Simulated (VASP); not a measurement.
**Sr2CuO3 with LDA: from relaxation to properties**

How well does LDA reproduce what experiment finds for Sr2CuO3? The cell is relaxed first, and properties follow on it. The steps: full relaxation (LDA), second relaxation, density, ELF and potential (LDA), bands along the symmetry lines (LDA), total and projected DOS (LDA) and vibrations at Γ (LDA). The start is a cell from a database of measured crystal structures.

Method: LDA, no spin polarisation; plane waves and PAW (Sr_sv, Cu, O), in VASP 6.6.1.

**What experiment says.**

“Finite-size effects in the quasi-one-dimensional quantum magnets Sr2CuO3, Sr2Cu0.99M0.01O3 (M = Ni, Zn), and SrCuO2” (2015, arxiv:1501.02334) reports for Sr2CuO3, orthorhombic, linear Cu-O chains, by powder X-ray diffraction (ground floating-zone crystal): lattice constant a (a axis, Immm) 12.709 Å; lattice constant b (b axis (chain direction), Immm) 3.914 Å; lattice constant c (c axis, Immm) 3.499 Å.

**1. Set-up**

Before any relaxation, the start is as follows. The structure is orthorhombic, space group Immm (No. 71). The conventional cell has a = 3.503 Å, b = 3.916 Å, c = 12.716 Å, α = 90.00°, β = 90.00°, γ = 90.00°. Sr has 7 O at 2.51 to 2.63 Å nearest. Nearest to Cu lie 4 O at 1.96 to 1.97 Å. O has 2 Cu at 1.96 Å and 4 Sr at 2.57 Å nearest. Nearest to O lie 1 Cu at 1.97 Å and 5 Sr at 2.51 to 2.63 Å. Farther neighbours and most contacts between anions are not listed.

As a file:

```
Sr Cu O
1.0
    -1.75160    1.95795    6.35815
     1.75160   -1.95795    6.35815
     1.75160    1.95795   -6.35815
Sr Cu O
2 1 3
Direct
  0.14790 0.64790 0.50000
  0.85210 0.35210 0.50000
  0.50000 0.00000 0.50000
  0.00000 0.00000 0.00000
  0.34530 0.84530 0.50000
  0.65470 0.15470 0.50000
```

**2. Full relaxation (LDA)**

Properties are meant for the cell that this level of theory prefers, so cell and atoms are relaxed first (ISIF = 3) until forces and stress are small; EDIFFG sets the threshold. LDA, the lowest rung, knows the local density alone.

Input file INCAR:

```
SYSTEM = Sr2CuO3
PREC = Accurate
ENCUT = 520
EDIFF = 1E-06
NELM = 100
ISMEAR = 0
SIGMA = 0.05
LREAL = .FALSE.
ALGO = Normal
GGA = CA
NBANDS = 30
LASPH = .TRUE.
LORBIT = 11
LWAVE = .FALSE.
LCHARG = .FALSE.
KPAR = 4
IBRION = 2
NSW = 60
ISIF = 3
EDIFFG = -0.01
```

Input file POSCAR:

```
Sr2CuO3
1.0
   -1.7516000000      1.9579500000      6.3581500000
    1.7516000000     -1.9579500000      6.3581500000
    1.7516000000      1.9579500000     -6.3581500000
Sr Cu O
2 1 3
Direct
    0.1479000000      0.6479000000      0.5000000000
    0.8521000000      0.3521000000      0.5000000000
    0.5000000000      0.0000000000      0.5000000000
    0.0000000000      0.0000000000      0.0000000000
    0.3453000000      0.8453000000      0.5000000000
    0.6547000000      0.1547000000      0.5000000000
```

Input file KPOINTS:

```
Automatic mesh
0
Gamma
10 10 10
0 0 0
```

Potentials, in the order of the species: Sr_sv, Cu and O (LDA family, release 64).

On the command line:

```sh
> mpirun -np 4 vasp_std
```

The log of the run:

```text
[banner, memory and clock lines left out]
running    4 mpi-ranks, on    1 nodes
 distrk:  each k-point on    1 cores,    4 groups
 distr:  one band on    1 cores,    1 groups

 POSCAR found type information on POSCAR SrCuO
 POSCAR found :  3 types and       6 ions
 LDA part: xc-table for (Slater(with rela. corr.)+CA(PZ))
 , standard interpolation
 POSCAR, INCAR and KPOINTS ok, starting setup
 FFT: planning ... GRIDC
 FFT: planning ... GRID_SOFT
 FFT: planning ... GRID
 WAVECAR not read
 entering main loop
       N       E                     dE             d eps       ncg     rms          rms(c)
DAV:   1     0.488041727930E+03    0.48804E+03   -0.23179E+04 10284   0.183E+03
DAV:   2     0.169716321531E+02   -0.47107E+03   -0.44106E+03 11272   0.458E+02
DAV:   3    -0.452934067403E+02   -0.62265E+02   -0.60481E+02 15890   0.156E+02
DAV:   4    -0.480004487077E+02   -0.27070E+01   -0.26878E+01 14754   0.300E+01
DAV:   5    -0.481461688259E+02   -0.14572E+00   -0.14558E+00 16244   0.586E+00    0.338E+01
DAV:   6    -0.473183242607E+02    0.82784E+00   -0.12029E+02 13520   0.164E+02    0.294E+01
DAV:   7    -0.390947644837E+02    0.82236E+01   -0.28187E+01 15120   0.990E+01    0.163E+01
DAV:   8    -0.394325691746E+02   -0.33780E+00   -0.72148E+00 14968   0.740E+01    0.647E+00
DAV:   9    -0.389349839263E+02    0.49759E+00   -0.38454E+00 14680   0.501E+01    0.248E+00
DAV:  10    -0.388942906048E+02    0.40693E-01   -0.58928E-01 16066   0.184E+01    0.591E-01
DAV:  11    -0.389000614992E+02   -0.57709E-02   -0.73195E-02 13098   0.151E+00    0.612E-01
DAV:  12    -0.389004208944E+02   -0.35940E-03   -0.42861E-03 16080   0.291E-01    0.559E-01
DAV:  13    -0.389003382413E+02    0.82653E-04   -0.14526E-03 16808   0.113E+00    0.369E-01
DAV:  14    -0.388998670120E+02    0.47123E-03   -0.23441E-03 14258   0.151E+00    0.161E-01
DAV:  15    -0.388997022944E+02    0.16472E-03   -0.63790E-04 16372   0.614E-01    0.110E-01
DAV:  16    -0.388996699565E+02    0.32338E-04   -0.14639E-04 12962   0.706E-02    0.804E-02
DAV:  17    -0.388996454053E+02    0.24551E-04   -0.37718E-05 17570   0.533E-02    0.577E-02
DAV:  18    -0.388996175284E+02    0.27877E-04   -0.12133E-04 13332   0.135E-01    0.107E-02
DAV:  19    -0.388996192054E+02   -0.16769E-05   -0.19758E-05 15144   0.298E-02    0.118E-02
DAV:  20    -0.388996184436E+02    0.76181E-06   -0.37315E-06 11732   0.207E-02
   1 F= -.38899618E+02 E0= -.38899618E+02  d E =-.388996E+02
 curvature:   0.00 expect dE= 0.000E+00 dE for cont linesearch  0.000E+00
 trial: gam= 0.00000 g(F)=  0.105E-01 g(S)=  0.315E+00 ort = 0.000E+00 (trialstep = 0.100E+01)
 search vector abs. value=  0.326E+00
 bond charge predicted
       N       E                     dE             d eps       ncg     rms          rms(c)
DAV:   1    -0.425974790102E+02   -0.36979E+01   -0.71949E+01 11978   0.124E+02    0.220E+01
DAV:   2    -0.412414731655E+02    0.13560E+01   -0.32941E+01 13812   0.135E+02    0.895E+00
DAV:   3    -0.390810481267E+02    0.21604E+01   -0.91131E+00 13050   0.911E+01    0.352E+00
DAV:   4    -0.389779096792E+02    0.10314E+00   -0.13933E+00 17926   0.166E+01    0.192E+00
DAV:   5    -0.389586723419E+02    0.19237E-01   -0.22776E-01 19046   0.420E+00    0.202E+00
DAV:   6    -0.389718741018E+02   -0.13202E-01   -0.12850E-01 17318   0.544E+00    0.112E+00
DAV:   7    -0.389616060838E+02    0.10268E-01   -0.50865E-02 18426   0.735E+00    0.419E-01
DAV:   8    -0.389616076255E+02   -0.15416E-05   -0.27756E-02 16424   0.201E+00    0.284E-01
DAV:   9    -0.389614674396E+02    0.14019E-03   -0.32672E-03 15522   0.445E-01    0.470E-02
DAV:  10    -0.389614569687E+02    0.10471E-04   -0.12183E-04 15986   0.179E-01    0.207E-02
DAV:  11    -0.389614546850E+02    0.22838E-05   -0.33281E-05 16440   0.109E-01    0.136E-02
DAV:  12    -0.389614535658E+02    0.11192E-05   -0.51113E-06 12582   0.751E-02    0.513E-03
DAV:  13    -0.389614536361E+02   -0.70294E-07   -0.71492E-07  7270   0.776E-03
   2 F= -.38961454E+02 E0= -.38961454E+02  d E =-.618352E-01
[...]
3 F= -.39004031E+02 E0= -.39004031E+02  d E =-.104412E+00
[...]
4 F= -.39004011E+02 E0= -.39004011E+02  d E =-.104393E+00
[...]
5 F= -.39006070E+02 E0= -.39006070E+02  d E =-.205881E-02
[...]
6 F= -.39006268E+02 E0= -.39006268E+02  d E =-.225633E-02
[...]
7 F= -.39006307E+02 E0= -.39006307E+02  d E =-.229561E-02
[...]
8 F= -.39006352E+02 E0= -.39006352E+02  d E =-.452204E-04
 trial-energy change:   -0.000045  1 .order   -0.000092   -0.000202    0.000018
 step:   0.6269(harm=  0.9348)  dis= 0.00038  next Energy=   -39.006358 (dE=-0.512E-04)
 bond charge predicted
       N       E                     dE             d eps       ncg     rms          rms(c)
DAV:   1    -0.390066384588E+02   -0.28673E-03   -0.64228E-03 12568   0.119E+00    0.157E-01
DAV:   2    -0.390064544189E+02    0.18404E-03   -0.16912E-03 13982   0.114E+00    0.565E-02
DAV:   3    -0.390063930116E+02    0.61407E-04   -0.42153E-04 13660   0.800E-01    0.390E-02
DAV:   4    -0.390063709963E+02    0.22015E-04   -0.63981E-05 16362   0.251E-01    0.187E-02
DAV:   5    -0.390063692526E+02    0.17437E-05   -0.12491E-05 16962   0.264E-02    0.233E-02
DAV:   6    -0.390063692204E+02    0.32242E-07   -0.63937E-07  6480   0.623E-03
   9 F= -.39006369E+02 E0= -.39006369E+02  d E =-.623002E-04
 curvature:   6.27 expect dE= 0.249E-03 dE for cont linesearch  0.572E-04
 trial: gam= 0.00000 g(F)=  0.101E-04 g(S)=  0.296E-04 ort =-0.427E-04 (trialstep = 0.938E+00)
 search vector abs. value=  0.397E-04
 reached required accuracy - stopping structural energy minimisation
```

It took 23 min on 4 MPI ranks of Intel Xeon 6975P-C (Granite Rapids), shared host; peak memory 2.6 GiB; 1.5 h of CPU time.

Lines that name or quote the potential files are left out of all logs, and their timing lines are given in words.

OUTCAR, selected parts (step 2):

```text
ion  position               nearest neighbor table
   1  0.148  0.648  0.500-   5 2.51   4 2.57   4 2.57   6 2.63   6 2.63   6 2.63   6 2.63   3 3.23
                             3 3.23   3 3.23   3 3.23   2 3.69   2 3.69   2 3.69   2 3.69   2 3.76
   2  0.852  0.352  0.500-   6 2.51   4 2.57   4 2.57   5 2.63   5 2.63   5 2.63   5 2.63   3 3.23
                             3 3.23   3 3.23   3 3.23   1 3.69   1 3.69   1 3.69   1 3.69   1 3.76
   3  0.500  0.000  0.500-   4 1.96   4 1.96   6 1.97   5 1.97   1 3.23   1 3.23   1 3.23   1 3.23
                             2 3.23   2 3.23   2 3.23   2 3.23
   4  0.000  0.000  0.000-   3 1.96   3 1.96   1 2.57   1 2.57   2 2.57   2 2.57
   5  0.345  0.845  0.500-   3 1.97   1 2.51   2 2.63   2 2.63   2 2.63   2 2.63
   6  0.655  0.155  0.500-   3 1.97   2 2.51   1 2.63   1 2.63   1 2.63   1 2.63

  LATTYP: Found a body centered orthorhombic cell.
 ALAT       =     3.5032000000
 B/A-ratio  =     1.1178065768
 C/A-ratio  =     3.6299097968

 Subroutine GETGRP returns: Found  8 space group operations
 (whereof  8 operations were pure point group operations)

The static configuration has the point symmetry D_2h.

 Found    171 irreducible k-points:

   k-points           NKPTS =    171   k-points in BZ     NKDIM =    171   number of bands    NBANDS=     30

   dimension x,y,z NGX =    54 NGY =   54 NGZ =   54
   dimension x,y,z NGXF=   108 NGYF=  108 NGZF=  108

   ENCUT  =  520.0 eV  38.22 Ry    6.18 a.u.  12.79 12.79 12.79*2*pi/ulx,y,z

   NELECT =      49.0000    total number of electrons

 k-points in reciprocal lattice and weights: Automatic mesh
   0.00000000  0.00000000  0.00000000       0.001
   0.10000000 -0.00000000  0.00000000       0.004
   0.20000000 -0.00000000  0.00000000       0.004
   0.30000000 -0.00000000  0.00000000       0.004
   0.40000000 -0.00000000  0.00000000       0.004
   0.50000000 -0.00000000  0.00000000       0.002
  -0.00000000  0.10000000  0.00000000       0.004
   0.10000000  0.10000000  0.00000000       0.008
   0.20000000  0.10000000  0.00000000       0.008
[...]
-0.40000000 -0.40000000  0.40000000       0.002
   0.50000000  0.50000000  0.50000000       0.001

 average (electrostatic) potential at core
       1 -35.0635       2 -35.0635       3 -68.4613       4 -71.9380       5 -71.4694
       6 -71.4694

 E-fermi :   3.9878

 k-point     1 :       0.0000    0.0000    0.0000
  band No.  band energies     occupation
    ...
     21       2.0079      2.00000
     22       2.2252      2.00000
     23       2.4051      2.00000
     24       2.4394      2.00000
     25       2.6033      2.00000
     26       5.6784      0.00000
     27       6.9752      0.00000
     28       7.7937      0.00000
     29       9.5603      0.00000
     30       9.5796      0.00000

 k-point     2 :       0.1000   -0.0000    0.0000
  band No.  band energies     occupation
    ...
     21       1.8974      2.00000
     22       1.9591      2.00000
     23       2.3537      2.00000
     24       2.5700      2.00000
     25       2.9130      2.00000
     26       5.8562      0.00000
     27       7.1157      0.00000
     28       8.0225      0.00000
     29       9.4991      0.00000
     30       9.7334      0.00000

 k-point     3 :       0.2000   -0.0000    0.0000
  band No.  band energies     occupation
    ...
     21       1.9720      2.00000
     22       2.0038      2.00000
     23       2.2463      2.00000
     24       2.4908      2.00000
     25       3.6182      2.00000
     26       6.3496      0.00000
     27       7.5511      0.00000
     28       8.5495      0.00000
     29       9.4171      0.00000
     30      10.1750      0.00000

  Total       -0.0169307     -0.0235828     -0.0532757     -0.0000000      0.0000000      0.0000000
  in kB       -0.3281966     -0.4571458     -1.0327339     -0.0000000      0.0000000      0.0000000
  external PRESSURE =      -0.6060254 kB  Pullay stress =       0.0000000 kB

  energy-cutoff  :      520.00
  volume of cell :       82.65
      direct lattice vectors                 reciprocal lattice vectors
    -1.726320782  1.933711268  6.189823878     0.000000000  0.258570144  0.080777743
     1.726320782 -1.933711268  6.189823878     0.289633309  0.000000000  0.080777743
     1.726320782  1.933711268 -6.189823878     0.289633309  0.258570144  0.000000000

 POSITION                                       TOTAL-FORCE (eV/Angst)
 -----------------------------------------------------------------------------------
      1.72632     -0.00000      1.81994        -0.000000     -0.000000      0.006287
      0.00000      1.93371      4.36989         0.000000     -0.000000     -0.006287
      0.00000      1.93371      0.00000         0.000000      0.000000     -0.000000
      0.00000      0.00000      0.00000         0.000000      0.000000     -0.000000
      1.72632      0.00000      4.27776        -0.000000      0.000000      0.008051
      0.00000      1.93371      1.91207         0.000000     -0.000000     -0.008051
 -----------------------------------------------------------------------------------
    total drift:                               -0.000000      0.000000     -0.000000

  FREE ENERGIE OF THE ION-ELECTRON SYSTEM (eV)
  ---------------------------------------------------
  free  energy   TOTEN  =       -39.0063692204 eV

  energy  without entropy=      -39.0063692202  energy(sigma->0) =      -39.00636922

 reached required accuracy - stopping structural energy minimisation

 total charge
# of ion       s       p       d       tot
------------------------------------------
    1        2.014   5.813   0.287   8.114
    2        2.014   5.813   0.287   8.114
    3        0.440   0.469   9.130  10.039
    4        1.553   3.429   0.000   4.982
    5        1.542   3.414   0.000   4.956
    6        1.542   3.414   0.000   4.956
--------------------------------------------------
tot          9.107  22.351   9.703  41.161

[... 3 further parts left out ...]
```

CONTCAR:

```
Sr2CuO3
   1.00000000000000
    -1.7263207816683437    1.9337112676434187    6.1898238775383740
     1.7263207816683437   -1.9337112676434187    6.1898238775383740
     1.7263207816683437    1.9337112676434187   -6.1898238775383740
  Sr              Cu              O
     2     1     3
Direct
     0.1470103718080793    0.6470103718080794    0.5000000000000000
     0.8529896281919206    0.3529896281919208    0.5000000000000000
     0.5000000000000000    0.0000000000000000    0.5000000000000000
     0.0000000000000000    0.0000000000000000    0.0000000000000000
     0.3455473998405089    0.8455473998405089    0.5000000000000000
     0.6544526001594911    0.1544526001594912    0.5000000000000000
```

This run has no spin polarisation, although Cu can carry a moment. Its electron count is odd, so without a moment it is a metal by construction. Oxides and halides of Cu are often magnetic insulators, and a metal at this level, without U or exact exchange, may be an artefact. The run keeps the 8 symmetry operations of its start, so it cannot find a distortion of lower symmetry.

Relaxation path:

```csv
step,energy less that of the first step (eV),largest force (eV/Å),pressure (GPa),volume (Å³)
1,0.0000,0.2609,-6.43,87.22
2,-0.0618,0.3402,4.78,80.06
3,-0.1044,0.0816,-0.02,82.73
4,-0.1044,0.0787,0.09,82.64
5,-0.1065,0.0217,0.16,82.58
6,-0.1067,0.0257,0.18,82.54
7,-0.1067,0.0139,0.16,82.55
8,-0.1067,0.0092,-0.04,82.71
9,-0.1068,0.0081,-0.06,82.65
```

| conventional cell, symmetrised | before | after | change |
| --- | --- | --- | --- |
| a (Å) | 3.503 | 3.453 | -1.4 % |
| b (Å) | 3.916 | 3.867 | -1.2 % |
| c (Å) | 12.716 | 12.380 | -2.6 % |
| volume (Å³/atom) | 14.54 | 13.78 | -5.2 % |

The atoms that moved most (Å, as changes of fractional coordinates times the final cell):

| atom | dx | dy | dz | length |
| --- | --- | --- | --- | --- |
| Sr1 | 0.000 | 0.000 | -0.011 | 0.011 |
| Sr2 | 0.000 | 0.000 | 0.011 | 0.011 |

Final coordinates:

```
Sr Cu O
1.0
    -1.72632    1.93371    6.18982
     1.72632   -1.93371    6.18982
     1.72632    1.93371   -6.18982
Sr Cu O
2 1 3
Direct
  0.14701 0.64701 0.50000
  0.85299 0.35299 0.50000
  0.50000 0.00000 0.50000
  0.00000 0.00000 0.00000
  0.34555 0.84555 0.50000
  0.65445 0.15445 0.50000
```

Numbers from this step:

| Item | Value |
| --- | --- |
| electrons | 49 |
| bands | 30 |
| irreducible k-points | 171 |
| symmetry operations | 8 |
| free energy (TOTEN) | -39.01 eV |
| Fermi energy | 3.988 eV |
| pressure | -0.06060 GPa |
| metallic | yes |
| SCF cycles over all ionic steps | 82 |

It ends with a largest force of 0.008 eV/Å and a pressure of -0.06 GPa. The volume lies -5.2 % from that of the database's start, which holds the thermal and zero-point expansion of its experiment. LDA is known to overbind.

(Continued in part 2 of 4.)

[Lines on the potential files, build, host, timing and source positions are cut from VASP's logs without a mark.]

[Logs are printed without paths, hosts, clocks, repeated set-up lines and the standing remarks that a program may print on its own settings, such as how far it seeks lower states.]

[Hosts, paths, dates, database ids (printed as entryN), source tags and the programs' standing remarks are cut or masked in the printed files.]

[A measured line is paired with the nearest computed mode of its activity, which favours agreement.]

[In band tables of VASP the shares of atoms and orbitals are scaled to a sum of 1 inside the atoms' spheres.]
